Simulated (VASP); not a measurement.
# BAsO4 (I-4) in VASP: further runs, part 2 of 2

VASP 6.6.1. Earlier steps stand in the parts before.

### Step 4. Single point, LDA

Contents of run.py:

```python
from ase.calculators.vasp import Vasp
from ase.dft.bandgap import bandgap
from ase.spacegroup import crystal

atoms = crystal(
    ['As', 'O', 'B'],
    basis=[[0.0, 0.0, 0.0], [0.24, 0.66, 0.36], [0.0, 0.5, 0.25]],
    spacegroup=82,
    setting=1,
    cellpar=[4.458, 4.458, 6.796, 90.0, 90.0, 90.0],
    primitive_cell=True,
)
calc = Vasp(
    directory='calc',
    xc='lda',
    pp='LDA',
    setups='gw',
    prec='Accurate',
    encut=550,
    ediff=1e-07,
    ismear=0,
    sigma=0.05,
    lreal=False,
    lasph=True,
    nelm=100,
    algo='Normal',
    isif=2,
    lwave=False,
    lcharg=False,
    kpts=[8, 8, 8],
    gamma=True,
)
atoms.calc = calc

print('energy (eV):', atoms.get_potential_energy())
print('free energy (eV):', atoms.get_potential_energy(force_consistent=True))
print('forces (eV/A):')
print(atoms.get_forces())
print('stress (eV/A^3, Voigt):', atoms.get_stress())
print('Fermi level (eV):', calc.get_fermi_level())
gap, top, bottom = bandgap(calc)
print('band gap (eV):', gap, 'from (spin, k, band)', top, 'to', bottom)
```

Potentials or basis: VASP PAW LDA potentials, release 64 (O_GW, As_GW, B_GW).

Command:

```bash
python run.py
```

Log:

```text
energy (eV): -45.8622561
free energy (eV): -45.8622561
forces (eV/A):
[[ 1.86847258 -0.12639339 -0.65348264]
 [-1.86847258  0.12639339 -0.65348264]
 [-0.         -0.          0.        ]
 [-0.12639339 -1.86847258  0.65348264]
 [ 0.12639339  1.86847258  0.65348264]
 [-0.         -0.         -0.        ]]
stress (eV/A^3, Voigt): [-1.41490689e-02 -1.41490689e-02 -2.34511107e-02 -0.00000000e+00
 -0.00000000e+00 -1.24830183e-11]
Fermi level (eV): 0.55248198
band gap (eV): 5.0124 from (spin, k, band) (0, np.int64(4), np.int64(15)) to (0, np.int64(0), np.int64(16))
```

OUTCAR:

```text
ENCUT = 550.000000
   EDIFF = 1.00e-07
   PREC = Accurate
   ISIF = 2
   ISMEAR = 0
   NELM = 100
   LASPH = .TRUE.
   LREAL = .FALSE.

 ion  position               nearest neighbor table
   1  0.700  0.120  0.100-   6 1.49   5 1.66
   2  0.020  0.600  0.900-   6 1.49   5 1.66
   3  0.880  0.980  0.580-   6 1.49   5 1.66
   4  0.400  0.300  0.420-   6 1.49   5 1.66
   5  0.000  0.000  0.000-   1 1.66   2 1.66   4 1.66   3 1.66
   6  0.750  0.250  0.500-   1 1.49   2 1.49   4 1.49   3 1.49

  LATTYP: Found a body centered tetragonal cell.
 ALAT       =     4.4580000000
 C/A-ratio  =     1.5244504262

  Lattice vectors:

 A1 = (  -2.2290000000,   2.2290000000,   3.3980000000)
 A2 = (   2.2290000000,  -2.2290000000,   3.3980000000)
 A3 = (   2.2290000000,   2.2290000000,  -3.3980000000)

Analysis of symmetry for initial positions (statically):
=====================================================================
 Subroutine PRICEL returns:
 Original cell was already a primitive cell.

 Routine SETGRP: Setting up the symmetry group for a
[... 173 lines left out ...]
  free energy    TOTEN  =       -45.86225610 eV

  energy without entropy =      -45.86225610  energy(sigma->0) =      -45.86225610

 E-fermi :   0.5525     XC(G=0): -10.2309

 val. band max:        0.2748909119   @ k =   0.5000  -0.0000   0.0000
 cond. band min:       5.2873486365   @ k =   0.0000   0.0000   0.0000
 fundamental gap:      5.0124577247
 Fermi energy:         0.5524819806

 k-point     1 :       0.0000    0.0000    0.0000
  band No.  band energies     occupation
      1     -20.2273      2.00000
      2     -16.8996      2.00000
      3     -16.8996      2.00000
      4     -16.5244      2.00000
      5     -10.3436      2.00000
      6      -6.3846      2.00000
[... 541 lines left out ...]
     19       9.3922      0.00000
     20      10.0281      0.00000

 [... further k-points ...]
[... 5 lines left out ...]
  --------------------------------------------------------------------------------------
  -------------------------------------------------------------------------------------
  Total        0.9555011      0.9555011      1.5836774     -0.0000000     -0.0000000      0.0000000
  in kB       22.6693074     22.6693074     37.5728213     -0.0000000     -0.0000000      0.0000000
  external PRESSURE =      27.6371454 kB  Pullay stress =       0.0000000 kB

 VOLUME and BASIS-vectors are now :
 -----------------------------------------------------------------------------
  energy-cutoff  :      550.00
  volume of cell :       67.53
      direct lattice vectors                 reciprocal lattice vectors
    -2.229000000  2.229000000  3.398000000     0.000000000  0.224315837  0.147145380
     2.229000000 -2.229000000  3.398000000     0.224315837  0.000000000  0.147145380
     2.229000000  2.229000000 -3.398000000     0.224315837  0.224315837  0.000000000

 POSITION                                       TOTAL-FORCE (eV/Angst)
 -----------------------------------------------------------------------------------
     -1.06992      1.51572      2.44656         1.868473     -0.126393     -0.653483
      3.29892      0.71328     -0.95144        -1.868473      0.126393     -0.653483
      1.51572      1.06992      4.34944        -0.126393     -1.868473      0.653483
      0.71328      1.15908      0.95144         0.126393      1.868473      0.653483
      0.00000      0.00000      0.00000        -0.000000     -0.000000      0.000000
      0.00000      2.22900      1.69900        -0.000000     -0.000000     -0.000000
 -----------------------------------------------------------------------------------
    total drift:                               -0.000002     -0.000001     -0.000001

  FREE ENERGIE OF THE ION-ELECTRON SYSTEM (eV)
  ---------------------------------------------------
  free  energy   TOTEN  =       -45.8622561020 eV

  energy  without entropy=      -45.8622561020  energy(sigma->0) =      -45.86225610
```

INCAR:

```text
ENCUT = 550.000000
SIGMA = 0.050000
EDIFF = 1.00e-07
ALGO = Normal
PREC = Accurate
ISIF = 2
ISMEAR = 0
NELM = 100
LASPH = .TRUE.
LCHARG = .FALSE.
LWAVE = .FALSE.
LREAL = .FALSE.
```

It took 75 s on 1 thread of AMD EPYC 9R45 (Zen 5), shared host; peak memory 0.22 GiB.

Results:

```
Free energy            : -45.8623 eV
Pressure               : 2.8 GPa
Largest force          : 1.983 eV/Å
Band gap on the k mesh : 5.01 eV, indirect (least direct gap 5.46 eV)
```

Forces on the atoms (eV/Å):
```
O    1.868 -0.126 -0.653
O   -1.868  0.126 -0.653
As   0.000  0.000  0.000
O   -0.126 -1.868  0.653
O    0.126  1.868  0.653
B    0.000  0.000  0.000
```

Caveat: forces of over 1 eV/Å show positions far from the minimum, so gaps and moduli don't describe the material at rest. Expect the measured gap to be larger: semilocal functionals such as LDA lack the derivative discontinuity.

### Step 5. Single point, PBE

Contents of INCAR:

```
SYSTEM = BAsO4
ALGO = Normal ; EDIFF = 1E-7
ENCUT = 550 ; GGA = PE
ISIF = 2 ; ISMEAR = 0
LASPH = .True. ; LCHARG = .False.
LREAL = .False. ; LWAVE = .False.
NBANDS = 25 ; NELM = 100
PREC = Accurate ; SIGMA = 0.1
```

Contents of KPOINTS:

```
k-points
0
Gamma
  8 8 8
  0 0 0
```

Contents of POSCAR:

```
BAsO4
1.0
   -2.2290000000      2.2290000000      3.3980000000
    2.2290000000     -2.2290000000      3.3980000000
    2.2290000000      2.2290000000     -3.3980000000
As O B
1 4 1
Cartesian
    0.0000000000      0.0000000000      0.0000000000
    3.2989200000      0.7132800000     -0.9514400000
    1.5157200000      1.0699200000      4.3494400000
   -1.0699200000      1.5157200000      2.4465600000
    0.7132800000      1.1590800000      0.9514400000
    0.0000000000      2.2290000000      1.6990000000
```

Potentials or basis: VASP PAW PBE potentials, release 64 (As_GW, O_GW, B_GW).

Command:

```bash
cat potpaw_PBE.64/As_GW/POTCAR potpaw_PBE.64/O_GW/POTCAR potpaw_PBE.64/B_GW/POTCAR > POTCAR
mpirun -np 1 vasp_std > vasp.out
```

OUTCAR:

```text
SYSTEM = BAsO4
   EDIFF = 1E-7
   ENCUT = 550
   GGA = PE
   ISIF = 2
   ISMEAR = 0
   LASPH = .True.
   LREAL = .False.
   NELM = 100
   PREC = Accurate

 ion  position               nearest neighbor table
   1  0.000  0.000  0.000-   4 1.66   2 1.66   5 1.66   3 1.66
   2  0.020  0.600  0.900-   6 1.49   1 1.66
   3  0.880  0.980  0.580-   6 1.49   1 1.66
   4  0.700  0.120  0.100-   6 1.49   1 1.66
   5  0.400  0.300  0.420-   6 1.49   1 1.66
[... 880 lines left out ...]
  --------------------------------------------------------------------------------------
  -------------------------------------------------------------------------------------
  Total        4.9377632      4.9377632      5.4481587     -0.0000001      0.0000000      0.0000000
  in kB      117.1486636    117.1486636    129.2578211     -0.0000021      0.0000000      0.0000000
  external PRESSURE =     121.1850494 kB  Pullay stress =       0.0000000 kB

 VOLUME and BASIS-vectors are now :
 -----------------------------------------------------------------------------
  energy-cutoff  :      550.00
  volume of cell :       67.53
      direct lattice vectors                 reciprocal lattice vectors
    -2.229000000  2.229000000  3.398000000     0.000000000  0.224315837  0.147145380
     2.229000000 -2.229000000  3.398000000     0.224315837  0.000000000  0.147145380
     2.229000000  2.229000000 -3.398000000     0.224315837  0.224315837  0.000000000

 POSITION                                       TOTAL-FORCE (eV/Angst)
 -----------------------------------------------------------------------------------
      0.00000      0.00000      0.00000         0.000000     -0.000000     -0.000000
      3.29892      0.71328     -0.95144        -2.044143      0.641179     -0.787581
      1.51572      1.06992      4.34944        -0.641179     -2.044143      0.787581
     -1.06992      1.51572      2.44656         2.044143     -0.641179     -0.787581
      0.71328      1.15908      0.95144         0.641179      2.044143      0.787581
      0.00000      2.22900      1.69900         0.000000     -0.000000     -0.000000
 -----------------------------------------------------------------------------------
    total drift:                               -0.000002     -0.000000     -0.000001

  FREE ENERGIE OF THE ION-ELECTRON SYSTEM (eV)
  ---------------------------------------------------
  free  energy   TOTEN  =       -40.9323464716 eV

  energy  without entropy=      -40.9323464716  energy(sigma->0) =      -40.93234647
```

Run time: 3.6 min. Hardware: 1 thread of AMD EPYC 7R43 (Zen 3), shared host; peak memory 0.26 GiB.

What came out:

```yaml
Free_energy: -40.9323 eV
Pressure: 12.1 GPa
Largest_force: 2.283 eV/Å
Band_gap_on_the_k_mesh: 5.17 eV, indirect (least direct gap 5.60 eV)
```

Forces on the atoms (eV/Å):
```
As   0.000  0.000  0.000
O   -2.044  0.641 -0.788
O   -0.641 -2.044  0.788
O    2.044 -0.641 -0.788
O    0.641  2.044  0.788
B    0.000  0.000  0.000
```

Caveat: forces of over 1 eV/Å show positions far from the minimum, so gaps and moduli don't describe the material at rest.

### Step 6. The reference run

An earlier run on the cell as given: functional PBE; potentials or basis VASP PAW PBE potentials, release 64 (As, O, B); cutoff 520 eV; k mesh 8 × 8 × 8; occupations fermi-dirac, width 0.05 eV; no spin polarisation.

* Pressure: 12.6 GPa
* Largest force: 2.315 eV/Å
* Band gap on the k mesh: 5.18 eV, indirect (least direct gap 5.60 eV)

### Step 7. The runs side by side

| level | potentials or basis | cutoff (eV) | smearing | gap on the mesh (eV) | pressure (GPa) | largest force (eV/Å) |
| --- | --- | --- | --- | --- | --- | --- |
| LDA | VASP PAW LDA potentials, release 64 (As_GW, O_GW, B_GW) | 550 | gaussian 0.05 eV | 5.01 | 2.8 | 1.98 |
| LDA | VASP PAW LDA potentials, release 64 (O_GW, As_GW, B_GW) | 550 | gaussian 0.05 eV | 5.01 | 2.8 | 1.98 |
| PBE | VASP PAW PBE potentials, release 64 (As_GW, O_GW, B_GW) | 550 | gaussian 0.1 eV | 5.17 | 12.1 | 2.28 |
| PBE | VASP PAW PBE potentials, release 64 (As, O, B) | 520 | fermi-dirac 0.05 eV | 5.18 | 12.6 | 2.31 |

Alike in all rows: task single point; no spin polarisation; cell as given; k mesh 8 × 8 × 8.

Caveats: forces of over 1 eV/Å show positions far from the minimum, so gaps and moduli don't describe the material at rest.

Absolute energies hang on the potentials; compare differences alone.
